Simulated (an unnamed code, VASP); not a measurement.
# AgCl: VASP beside the unnamed code

Aim: how closely do two programs agree when they are given the same cell, functional and k mesh? The cell is taken from a series of VASP runs on this material, whose earlier steps may have relaxed, scaled or displaced it; both programs get it as it stands. Other levels of theory on this material are compared in a session of their own.

Method: plane waves, with VASP 6.6.1 beside it; single point at LDA, spin-orbit coupling, in the unnamed code.

## Step 1: Set-up

The structure is cubic, space group Pm-3m (No. 221). The conventional cell has a = 3.434 Å, b = 3.434 Å, c = 3.434 Å, α = 90.00°, β = 90.00°, γ = 90.00°. Nearest to Ag lie 8 Cl at 2.97 Å. Nearest to Cl lie 8 Ag at 2.97 Å. Farther neighbours and most contacts between anions are not listed.

## Step 2: unnamed code: single point, LDA, spin-orbit coupling

The unnamed code runs on its fully relativistic PAW (standard-fr) files.

A single point gives forces, pressure and levels at one fixed geometry, so differences don't come from the geometry; what else differs is listed under the comparison.

Contents of input.yaml:

```yaml
crystal:
  lattice:
    - [3.433973, 0.0, 0.0]
    - [0.0, 3.433973, 0.0]
    - [0.0, 0.0, 3.433973]
  atoms:
    - { symbol: Ag, position: [0.0, 0.0, 0.0] }
    - { symbol: Cl, position: [0.5, 0.5, 0.5] }
hamiltonian:
  xc: lda
  pseudopotentials: { kind: paw_fr }
magnetization:
  noncollinear: true
  spin_orbit: true
kpoints:
  mp_grid: { grid: [8, 8, 8] }
scf:
  occupations: { method: gaussian, width: 0.02 }
  n_extra_bands: 8
output:
  forces: true
  stress: true
  eigenvalues: true
```

Launch:

```bash
dft run input.yaml --threads 2 --pin off --max-ram 4608MiB --backend cpu --events-out ev --progress --plain --runs-dir out
```

Numbers of over 12 decimals in the logs are rounded to 6 here.

What it wrote:

```text
scf.n_extra_bands = 8 over 26 filled bands (N_el = 26.0): the run solves 34 bands
Engine: dft, x86_64-unknown-linux-gnu
Pseudopotentials: kind: paw_fr
Pseudopotential: Ag, paw_fr, valence charge 19, recommended cutoff 420 eV (normal), Ag.paw#standard-fr
Pseudopotential: Cl, paw_fr, valence charge 7, recommended cutoff 420 eV (normal), Cl.paw#standard-fr
Functional definition: SPW92
  exchange = slater_x
  correlation = pw_c
non-collinear run that drives no moment, with spin-orbit: no starting moment large enough to seed its density (crystal.atoms[].spin), no starting occupations that ask for one, no magnetisation constraint and no magnetic field, so the semilocal B_xc is pinned to zero
Crystal: 2 atoms, lattice volume = 40.494 Å³
Basis set: ecut = 420 eV, 751 PW (Γ)
Bands: 34, of which v1, the nominal top of the filled ones, is band 26 counted from 1 (25 counted from 0)
Symmetry: 48 space group operations + 48 with time reversal
Magnetic group: BNS 221.93 (UNI 1595), of the structure as read, at distance tolerance 3.4e-5 Å
k-points: 35 of 512
Projection manifold: j_resolved (fully-relativistic pseudo-atomic orbitals)
Non-local potential: Ag, projectors of the file, l = 0: 3, l = 1: 4, l = 2: 4, l = 3: 2
Non-local potential: Cl, projectors of the file, l = 0: 2, l = 1: 4, l = 2: 4
PAW form: soft (Blöchl's): semilocal exchange-correlation on the pseudo side does not see the compensation charge
PAW frozen core: Ag, regenerated for the run's functional, and the local potential with it (the file was generated under x = pbe(κ = 0.804, μ = 0.219515), c = pbe(β = 0.066725))
PAW frozen core: Cl, regenerated for the run's functional, and the local potential with it (the file was generated under x = pbe(κ = 0.804, μ = 0.219515), c = pbe(β = 0.066725))
PAW one-centre angular grid: Ag, 590 points (default); XC on 64 Gauss nodes
PAW one-centre angular grid: Cl, 110 points (default); XC on 64 Gauss nodes
Initial density: superposition of atomic densities (chi_scale 0.1, normalization cell, long waves kept (reshape's long-wave potential 0.00 eV rms))
Initial wavefunctions: pseudopotential atomic-orbital guess
Functional: x = slater, c = lda
SCF iter   1: F=—  HF=-8505.386373 eV  |F-HF|=—  |Δ(HF+E_count)|=         —  Δρ=5.82e-2  dr2=1.88e0  dr2_m=0.00e0 (ungated)  ethr=3.10e-3  |M|=0.00e0 ∫|m|=0.00e0 μB  |m|>n=0.0e0 m-floor=0.0e0 τ_xc=0.0e0  β_m=0.30  ⟨swp⟩=8.4  Hψ=3055  notcnv=0
preconditioner: auto → none  [insulator: Δε(μ)=0.701 eV  Ē_g=11.366 eV  σ=0.020 eV  W_gap=0.67  n_scr=6 (ndim 8)  ℏωp=24.8 eV  f_vac=0.000  D(μ)=0.30/eV (n_scr^D=0)  ε∞_Penn≈5.7]
SCF iter   2: F=—  HF=-8504.804257 eV  |F-HF|=—  |Δ(HF+E_count)|=   5.82e-1  Δρ=1.07e-2  dr2=2.43e-2  dr2_m=0.00e0 (ungated)  ethr=3.10e-3  |M|=0.00e0 ∫|m|=0.00e0 μB  |m|>n=0.0e0 m-floor=0.0e0 τ_xc=0.0e0  β_m=0.31  ⟨swp⟩=3.2  Hψ=1185  notcnv=0  defer=88
SCF iter   3: F=—  HF=-8504.801652 eV  |F-HF|=—  |Δ(HF+E_count)|=   2.60e-3  Δρ=6.68e-3  dr2=3.96e-3  dr2_m=0.00e0 (ungated)  ethr=9.35e-5  |M|=0.00e0 ∫|m|=0.00e0 μB  |m|>n=0.0e0 m-floor=0.0e0 τ_xc=0.0e0  β_m=0.54  ⟨swp⟩=2.5  Hψ=899  notcnv=0  defer=88
SCF iter   4: F=—  HF=-8504.804493 eV  |F-HF|=—  |Δ(HF+E_count)|=   2.84e-3  Δρ=1.69e-3  dr2=4.87e-4  dr2_m=0.00e0 (ungated)  ethr=1.52e-5  |M|=0.00e0 ∫|m|=0.00e0 μB  |m|>n=0.0e0 m-floor=0.0e0 τ_xc=0.0e0  β_m=0.53  ⟨swp⟩=2.1  Hψ=1061  notcnv=0  defer=88
SCF iter   5: F=—  HF=-8504.804610 eV  |F-HF|=—  |Δ(HF+E_count)|=   1.17e-4  Δρ=1.39e-4  dr2=4.77e-6  dr2_m=0.00e0 (ungated)  ethr=1.87e-6  |M|=0.00e0 ∫|m|=0.00e0 μB  |m|>n=0.0e0 m-floor=0.0e0 τ_xc=0.0e0  β_m=0.67  ⟨swp⟩=2.0  Hψ=961  notcnv=0  defer=88
SCF iter   6: F=—  HF=-8504.804617 eV  |F-HF|=—  |Δ(HF+E_count)|=   7.23e-6  Δρ=2.94e-5  dr2=4.41e-7  dr2_m=0.00e0 (ungated)  ethr=1.84e-8  |M|=0.00e0 ∫|m|=0.00e0 μB  |m|>n=0.0e0 m-floor=0.0e0 τ_xc=0.0e0  β_m=0.82  ⟨swp⟩=2.0  Hψ=1006  notcnv=0  defer=88
SCF iter   7: F=-8504.804617 eV  HF=-8504.804617 eV  |F-HF|=3.93e-10  |Δ(HF+E_count)|=   1.40e-7  Δρ=1.52e-6  dr2=5.39e-10  dr2_m=0.00e0 (ungated)  ethr=3.85e-10  |M|=0.00e0 ∫|m|=0.00e0 μB  |m|>n=0.0e0 m-floor=0.0e0 τ_xc=0.0e0  ⟨swp⟩=9.5  Hψ=2600  notcnv=0
SCF 1 converged in 7 iterations: F = -8504.804617 eV  dr2 = 5.39e-10
  greatest PAW one-centre occupation: 1.002 electrons in one spin orbital (limit 2), on the Ag atom at site 0 (counted from 0), in its partial waves of l = 0
SCF converged after 7 iterations
Magnetization: |M| = 0.0000 μB,  M = (+0.0000, +0.0000, +0.0000) μB
Absolute magnetization: 0.0000 μB (∫|m|)
  site 0: m = (+0.0000, +0.0000, +0.0000) μB, |m| = 0.0000 μB  (R = 1.23 Å)
  site 1: m = (+0.0000, +0.0000, +0.0000) μB, |m| = 0.0000 μB  (R = 1.23 Å)
Free energy (F): -8504.804617 eV
Harris-Foulkes:  -8504.804617 eV  (|F-HF|=3.93e-10)
Internal energy: -8504.804617 eV  (E = F + TS)
E sigma→0 (E₀):  -8504.804617 eV
Fermi energy:    8.304414 eV
--- Per-component energies (eV) ---
  E_band       = -350.602907
  E_kinetic    = 687.000808
  E_local      = -3089.045200  (includes V_loc(G=0)·N_el)
  E_nonlocal   = 119.275045
  E_hartree    = 1349.785536
  E_xc         = -286.457087
  E_vxc        = -351.946141  (∫ρ·V_xc dr)
  E_paw        = -4400.027519  (= ΣΔE_a)
  E_vpaw       = -415.459352  (= ΣTr[D̂ρ^β])
  E_aug_tail   = 0.000360  (compensation charges beyond the density's cutoff)
  E_ewald      = -2886.256214
  E_core_change = 0.919654  (= ΣΔE_core)
  E_smearing   = -0.000000  (= −TS)
  E_closure    = 0.000000  (closes the sum)
  Σ components = -8504.804617   (vs F -8504.804617, Δ=0.00e0)
--- Forces (eV/Å), atoms counted from 1 ---
  atom   1  Ag    -0.00000000     0.00000000     0.00000000
  atom   2  Cl     0.00000000     0.00000000     0.00000000
  max |Σ_I F_I| component: 1.21e-28 eV/Å
--- Stress (GPa, compression-positive) ---
       -7.611165       0.000000       0.000000
        0.000000      -7.611165       0.000000
        0.000000       0.000000      -7.611165
  P = ⅓ Tr σ = -7.6112 GPa (-76.112 kbar)
--- Band table (eV; the first three rows and the last of 35) ---
  k-point 0: bands = [... 22 lower, 6.6546, 6.6546, 6.6546, 6.6546, 8.3957, 8.3957, 17.2929, 17.2929, ... 4 higher]
  k-point 1: bands = [... 22 lower, 6.9563, 6.9563, 7.1072, 7.1072, 9.1792, 9.1792, 17.2866, 17.2866, ... 4 higher]
  k-point 2: bands = [... 22 lower, 7.4810, 7.4810, 7.6362, 7.6362, 10.3710, 10.3710, 16.4731, 16.4731, ... 4 higher]
  k-point 34: bands = [... 22 lower, 7.9178, 7.9178, 8.0498, 8.0498, 12.3913, 12.3913, 12.7389, 12.7389, ... 4 higher]
```

Run time: 2.6 s. Hardware: 2 threads of AMD EPYC 7B13 (Zen 3), shared host; peak memory 0.47 GiB.

The run ends at a pressure of -7.61 GPa.

## Step 3: VASP: single point, LDA, spin-orbit coupling

The same cell, functional (in two slightly different forms), mesh and smearing now go to VASP, with its own data sets and cutoff.

Lines of VASP's logs that name or quote its potential files are left out.

Contents of INCAR:

```
SYSTEM = AgCl
PREC = Accurate
ENCUT = 400
EDIFF = 1E-08
NELM = 100
ISMEAR = 0
SIGMA = 0.02
LREAL = .FALSE.
ALGO = Normal
GGA = CA
LNONCOLLINEAR = .TRUE.
MAGMOM = 0 0 0 0 0 0
NBANDS = 30
GGA_COMPAT = .FALSE.
LASPH = .TRUE.
LSORBIT = .TRUE.
LMAXMIX = 4
LORBIT = 11
LWAVE = .FALSE.
LCHARG = .FALSE.
KPAR = 4
```

Contents of POSCAR:

```
AgCl
1.0
    3.4339730000      0.0000000000      0.0000000000
    0.0000000000      3.4339730000      0.0000000000
    0.0000000000      0.0000000000      3.4339730000
Ag Cl
1 1
Direct
    0.0000000000      0.0000000000      0.0000000000
    0.5000000000      0.5000000000      0.5000000000
```

Contents of KPOINTS:

```
Automatic mesh
0
Gamma
8 8 8
0 0 0
```

Contents of KPOINTS_OPT:

```
points round the band edges
26
Reciprocal
  0.5000000000   0.0000000000   0.0000000000 1
  0.0000000000   0.0000000000   0.0000000000 1
  0.4956277298   0.0000000000   0.0000000000 1
  0.5043722702   0.0000000000   0.0000000000 1
  0.5000000000  -0.0043722702   0.0000000000 1
  0.5000000000   0.0043722702   0.0000000000 1
  0.5000000000   0.0000000000  -0.0043722702 1
  0.5000000000   0.0000000000   0.0043722702 1
  0.4836039867   0.0000000000   0.0000000000 1
  0.5163960133   0.0000000000   0.0000000000 1
  0.5000000000  -0.0163960133   0.0000000000 1
  0.5000000000   0.0163960133   0.0000000000 1
  0.5000000000   0.0000000000  -0.0163960133 1
  0.5000000000   0.0000000000   0.0163960133 1
 -0.0043722702   0.0000000000   0.0000000000 1
  0.0043722702   0.0000000000   0.0000000000 1
  0.0000000000  -0.0043722702   0.0000000000 1
  0.0000000000   0.0043722702   0.0000000000 1
  0.0000000000   0.0000000000  -0.0043722702 1
  0.0000000000   0.0000000000   0.0043722702 1
 -0.0163960133   0.0000000000   0.0000000000 1
  0.0163960133   0.0000000000   0.0000000000 1
  0.0000000000  -0.0163960133   0.0000000000 1
  0.0000000000   0.0163960133   0.0000000000 1
  0.0000000000   0.0000000000  -0.0163960133 1
  0.0000000000   0.0000000000   0.0163960133 1
```

The projector-augmented-wave data sets are Ag and Cl (LDA family, release 64).

Launch:

```bash
mpirun -np 4 vasp_ncl
```

What it wrote:

```text
[banner, memory and clock lines left out]
running    4 mpi-ranks, on    1 nodes
 distrk:  each k-point on    1 cores,    4 groups
 distr:  one band on    1 cores,    1 groups

 POSCAR found type information on POSCAR AgCl
 POSCAR found :  2 types and       2 ions
 LDA part: xc-table for (Slater(with rela. corr.)+CA(PZ))
 , standard interpolation
 POSCAR, INCAR and KPOINTS ok, starting setup
 FFT: planning ... GRIDC
 FFT: planning ... GRID_SOFT
 FFT: planning ... GRID
 WAVECAR not read
 entering main loop
       N       E                     dE             d eps       ncg     rms          rms(c)
DAV:   1     0.999672248786E+02    0.99967E+02   -0.73359E+03  2132   0.892E+02
DAV:   2    -0.151714751972E+01   -0.10148E+03   -0.94927E+02  2370   0.230E+02
DAV:   3    -0.665155238203E+01   -0.51344E+01   -0.50914E+01  2490   0.524E+01
DAV:   4    -0.669611955153E+01   -0.44567E-01   -0.44548E-01  2354   0.544E+00
DAV:   5    -0.669665524168E+01   -0.53569E-03   -0.53568E-03  2480   0.597E-01    0.571E+00
DAV:   6    -0.643148993312E+01    0.26517E+00   -0.36171E-01  2402   0.977E+00    0.408E+00
DAV:   7    -0.642595718381E+01    0.55327E-02   -0.15163E-01  2322   0.261E+00    0.205E+00
DAV:   8    -0.642029338660E+01    0.56638E-02   -0.10006E-02  2238   0.107E+00    0.689E-01
DAV:   9    -0.641945683884E+01    0.83655E-03   -0.13108E-03  2404   0.483E-01    0.257E-01
DAV:  10    -0.641941945587E+01    0.37383E-04   -0.16773E-04  2376   0.148E-01    0.722E-02
DAV:  11    -0.641942864680E+01   -0.91909E-05   -0.53504E-05  2334   0.692E-02    0.245E-02
DAV:  12    -0.641942824878E+01    0.39802E-06   -0.45345E-06  2366   0.350E-02    0.111E-02
DAV:  13    -0.641942809491E+01    0.15387E-06   -0.46280E-07  2310   0.730E-03    0.782E-03
DAV:  14    -0.641942806729E+01    0.27613E-07   -0.91182E-08  2344   0.230E-03    0.563E-03
DAV:  15    -0.641942804850E+01    0.18796E-07   -0.37284E-08  2262   0.152E-03    0.125E-03
DAV:  16    -0.641942804802E+01    0.47316E-09   -0.78748E-09  1324   0.729E-04
   1 F= -.64194280E+01 E0= -.64194280E+01  d E =-.500212E-14  mag=    -0.0000     0.0000     0.0000
 Start KPOINTS_OPT (optional k-point list driver)
k-point batch [1-26\26]
       N       E                     dE             ncg
DAV:   1     0.295408733263E+04   -0.23498E+04     1584
DAV:   2     0.291242112668E+03   -0.26628E+04     1818
DAV:   3     0.162558018397E+03   -0.12868E+03     1812
DAV:   4     0.161529427706E+03   -0.10286E+01     1800
DAV:   5     0.161515217262E+03   -0.14210E-01     1814
DAV:   6     0.161514956652E+03   -0.26061E-03     1814
DAV:   7     0.161514951147E+03   -0.55049E-05     1840
DAV:   8     0.161514951024E+03   -0.12288E-06     1818
DAV:   9     0.161514951021E+03   -0.36463E-08     1216
```

OUTCAR, selected parts (step 3):

```text
ion  position               nearest neighbor table
   1  0.000  0.000  0.000-   2 2.97   2 2.97   2 2.97   2 2.97   2 2.97   2 2.97   2 2.97   2 2.97

  LATTYP: Found a simple cubic cell.
 ALAT       =     3.4339730000

 Subroutine GETGRP returns: Found 48 space group operations
 (whereof 48 operations were pure point group operations)

The static configuration has the point symmetry O_h .

 Found     35 irreducible k-points:

   k-points           NKPTS =     35   k-points in BZ     NKDIM =     35   number of bands    NBANDS=     30

   dimension x,y,z NGX =    24 NGY =   24 NGZ =   24
   dimension x,y,z NGXF=    48 NGYF=   48 NGZF=   48

   ENCUT  =  400.0 eV  29.40 Ry    5.42 a.u.   5.60  5.60  5.60*2*pi/ulx,y,z

   NELECT =      18.0000    total number of electrons

 k-points in reciprocal lattice and weights: Automatic mesh
   0.00000000  0.00000000  0.00000000       0.002
   0.12500000  0.00000000  0.00000000       0.012
   0.25000000  0.00000000  0.00000000       0.012
   0.37500000  0.00000000  0.00000000       0.012
   0.50000000  0.00000000  0.00000000       0.006
   0.12500000  0.12500000  0.00000000       0.023
   0.25000000  0.12500000  0.00000000       0.047
   0.37500000  0.12500000  0.00000000       0.047
   0.50000000  0.12500000  0.00000000       0.023
[...]
0.50000000  0.50000000  0.37500000       0.012
   0.50000000  0.50000000  0.50000000       0.002

 average (electrostatic) potential at core
       1 -73.4161       2 -94.7681

 E-fermi :   3.8875

 k-point     1 :       0.0000    0.0000    0.0000
  band No.  band energies     occupation
    ...
     14       2.0631      1.00000
     15       2.2141      1.00000
     16       2.2141      1.00000
     17       2.2141      1.00000
     18       2.2141      1.00000
     19       3.9817      0.00000
     20       3.9817      0.00000
     21      12.9655      0.00000
     22      12.9655      0.00000
     23      12.9655      0.00000
    ...

 k-point     2 :       0.1250    0.0000    0.0000
  band No.  band energies     occupation
    ...
     14       1.8952      1.00000
     15       2.5126      1.00000
     16       2.5126      1.00000
     17       2.6615      1.00000
     18       2.6615      1.00000
     19       4.7605      0.00000
     20       4.7605      0.00000
     21      12.9506      0.00000
     22      12.9506      0.00000
     23      12.9610      0.00000
    ...

 k-point     3 :       0.2500    0.0000    0.0000
  band No.  band energies     occupation
    ...
     14       1.8993      1.00000
     15       3.0371      1.00000
     16       3.0371      1.00000
     17       3.1908      1.00000
     18       3.1908      1.00000
     19       5.9504      0.00000
     20       5.9504      0.00000
     21      12.0694      0.00000
     22      12.0694      0.00000
     23      12.9490      0.00000
    ...

  Total       -1.9779668     -1.9779668     -1.9779668     -0.0000000      0.0000000      0.0000000
  in kB      -78.2598393    -78.2598393    -78.2598393     -0.0000000      0.0000000      0.0000000
  external PRESSURE =     -78.2598393 kB  Pullay stress =       0.0000000 kB

  energy-cutoff  :      400.00
  volume of cell :       40.49
      direct lattice vectors                 reciprocal lattice vectors
     3.433973000  0.000000000  0.000000000     0.291207881  0.000000000  0.000000000
     0.000000000  3.433973000  0.000000000     0.000000000  0.291207881  0.000000000
     0.000000000  0.000000000  3.433973000     0.000000000  0.000000000  0.291207881

 POSITION                                       TOTAL-FORCE (eV/Angst)
 -----------------------------------------------------------------------------------
      0.00000      0.00000      0.00000         0.000000      0.000000      0.000000
      1.71699      1.71699      1.71699         0.000000      0.000000      0.000000
 -----------------------------------------------------------------------------------
    total drift:                                0.000000     -0.000000     -0.000000

  FREE ENERGIE OF THE ION-ELECTRON SYSTEM (eV)
  ---------------------------------------------------
  free  energy   TOTEN  =        -6.4194280480 eV

  energy  without entropy=       -6.4194280480  energy(sigma->0) =       -6.41942805

 Spin-Orbit-Coupling matrix elements
 Ion:    1  E_soc:     -0.0393407
 Ion:    2  E_soc:     -0.0040426

 total charge
# of ion       s       p       d       tot
------------------------------------------
    1        0.180   0.123   9.329   9.631
    2        1.607   3.416   0.000   5.023
--------------------------------------------------
tot          1.787   3.539   9.329  14.655

 magnetization (x)
# of ion       s       p       d       tot
------------------------------------------
    1       -0.000   0.000   0.000   0.000
    2        0.000   0.000   0.000   0.000
--------------------------------------------------
tot         -0.000   0.000   0.000   0.000

 magnetization (y)
# of ion       s       p       d       tot
------------------------------------------
    1        0.000   0.000  -0.000   0.000
    2        0.000   0.000   0.000   0.000
--------------------------------------------------
tot          0.000   0.000  -0.000   0.000

 magnetization (z)
# of ion       s       p       d       tot
------------------------------------------
    1        0.000   0.000   0.000   0.000
    2        0.000   0.000   0.000   0.000
--------------------------------------------------
tot          0.000   0.000   0.000   0.000

[... 3 further parts left out ...]
```

The run ends at a pressure of -7.83 GPa.

## Step 4: Differences

Known differences besides the potentials themselves: spin-orbit coupling enters by fully relativistic files in the unnamed code and inside the spheres in VASP; the two LDA forms differ slightly; the data sets hold 26 valence electrons in the unnamed code (fully relativistic PAW (standard-fr) files) and 18 in VASP; the cutoff is 420 eV in the unnamed code and 400 eV in VASP; VASP's log shows a relativistic correction to its local exchange, the unnamed code's none. Total energies have different zeros and are not compared.

Compared:

```csv
quantity,unnamed code,VASP,difference
pressure (GPa),-7.61,-7.83,+0.21
gap on the k mesh (eV),0.185,0.215,-0.031
```

A gap on the mesh is an upper bound, since the band edges may lie between its points.

## Step 5: Results

| Quantity | Value |
| --- | --- |
| difference in gap on the k mesh (single point, LDA, spin-orbit coupling) | -0.031 eV |

**Reading.** The difference in gap on the k mesh is -0.031 eV (single point, LDA, spin-orbit coupling), within the 0.08 eV picked in this series as the mark of a large difference. 4 further runs of this series are not shown here. Such differences can come from data sets, numerical settings and the points named under the comparisons, not from the functional's error against experiment.

[Lines on the potential files, build, host, timing and source positions are cut from VASP's logs without a mark.]

[Logs are printed without paths, hosts, clocks, repeated set-up lines and the standing remarks that a program may print on its own settings, such as how far it seeks lower states.]

[Hosts, paths, dates, database ids (printed as entryN), source tags and the programs' standing remarks are cut or masked in the printed files.]
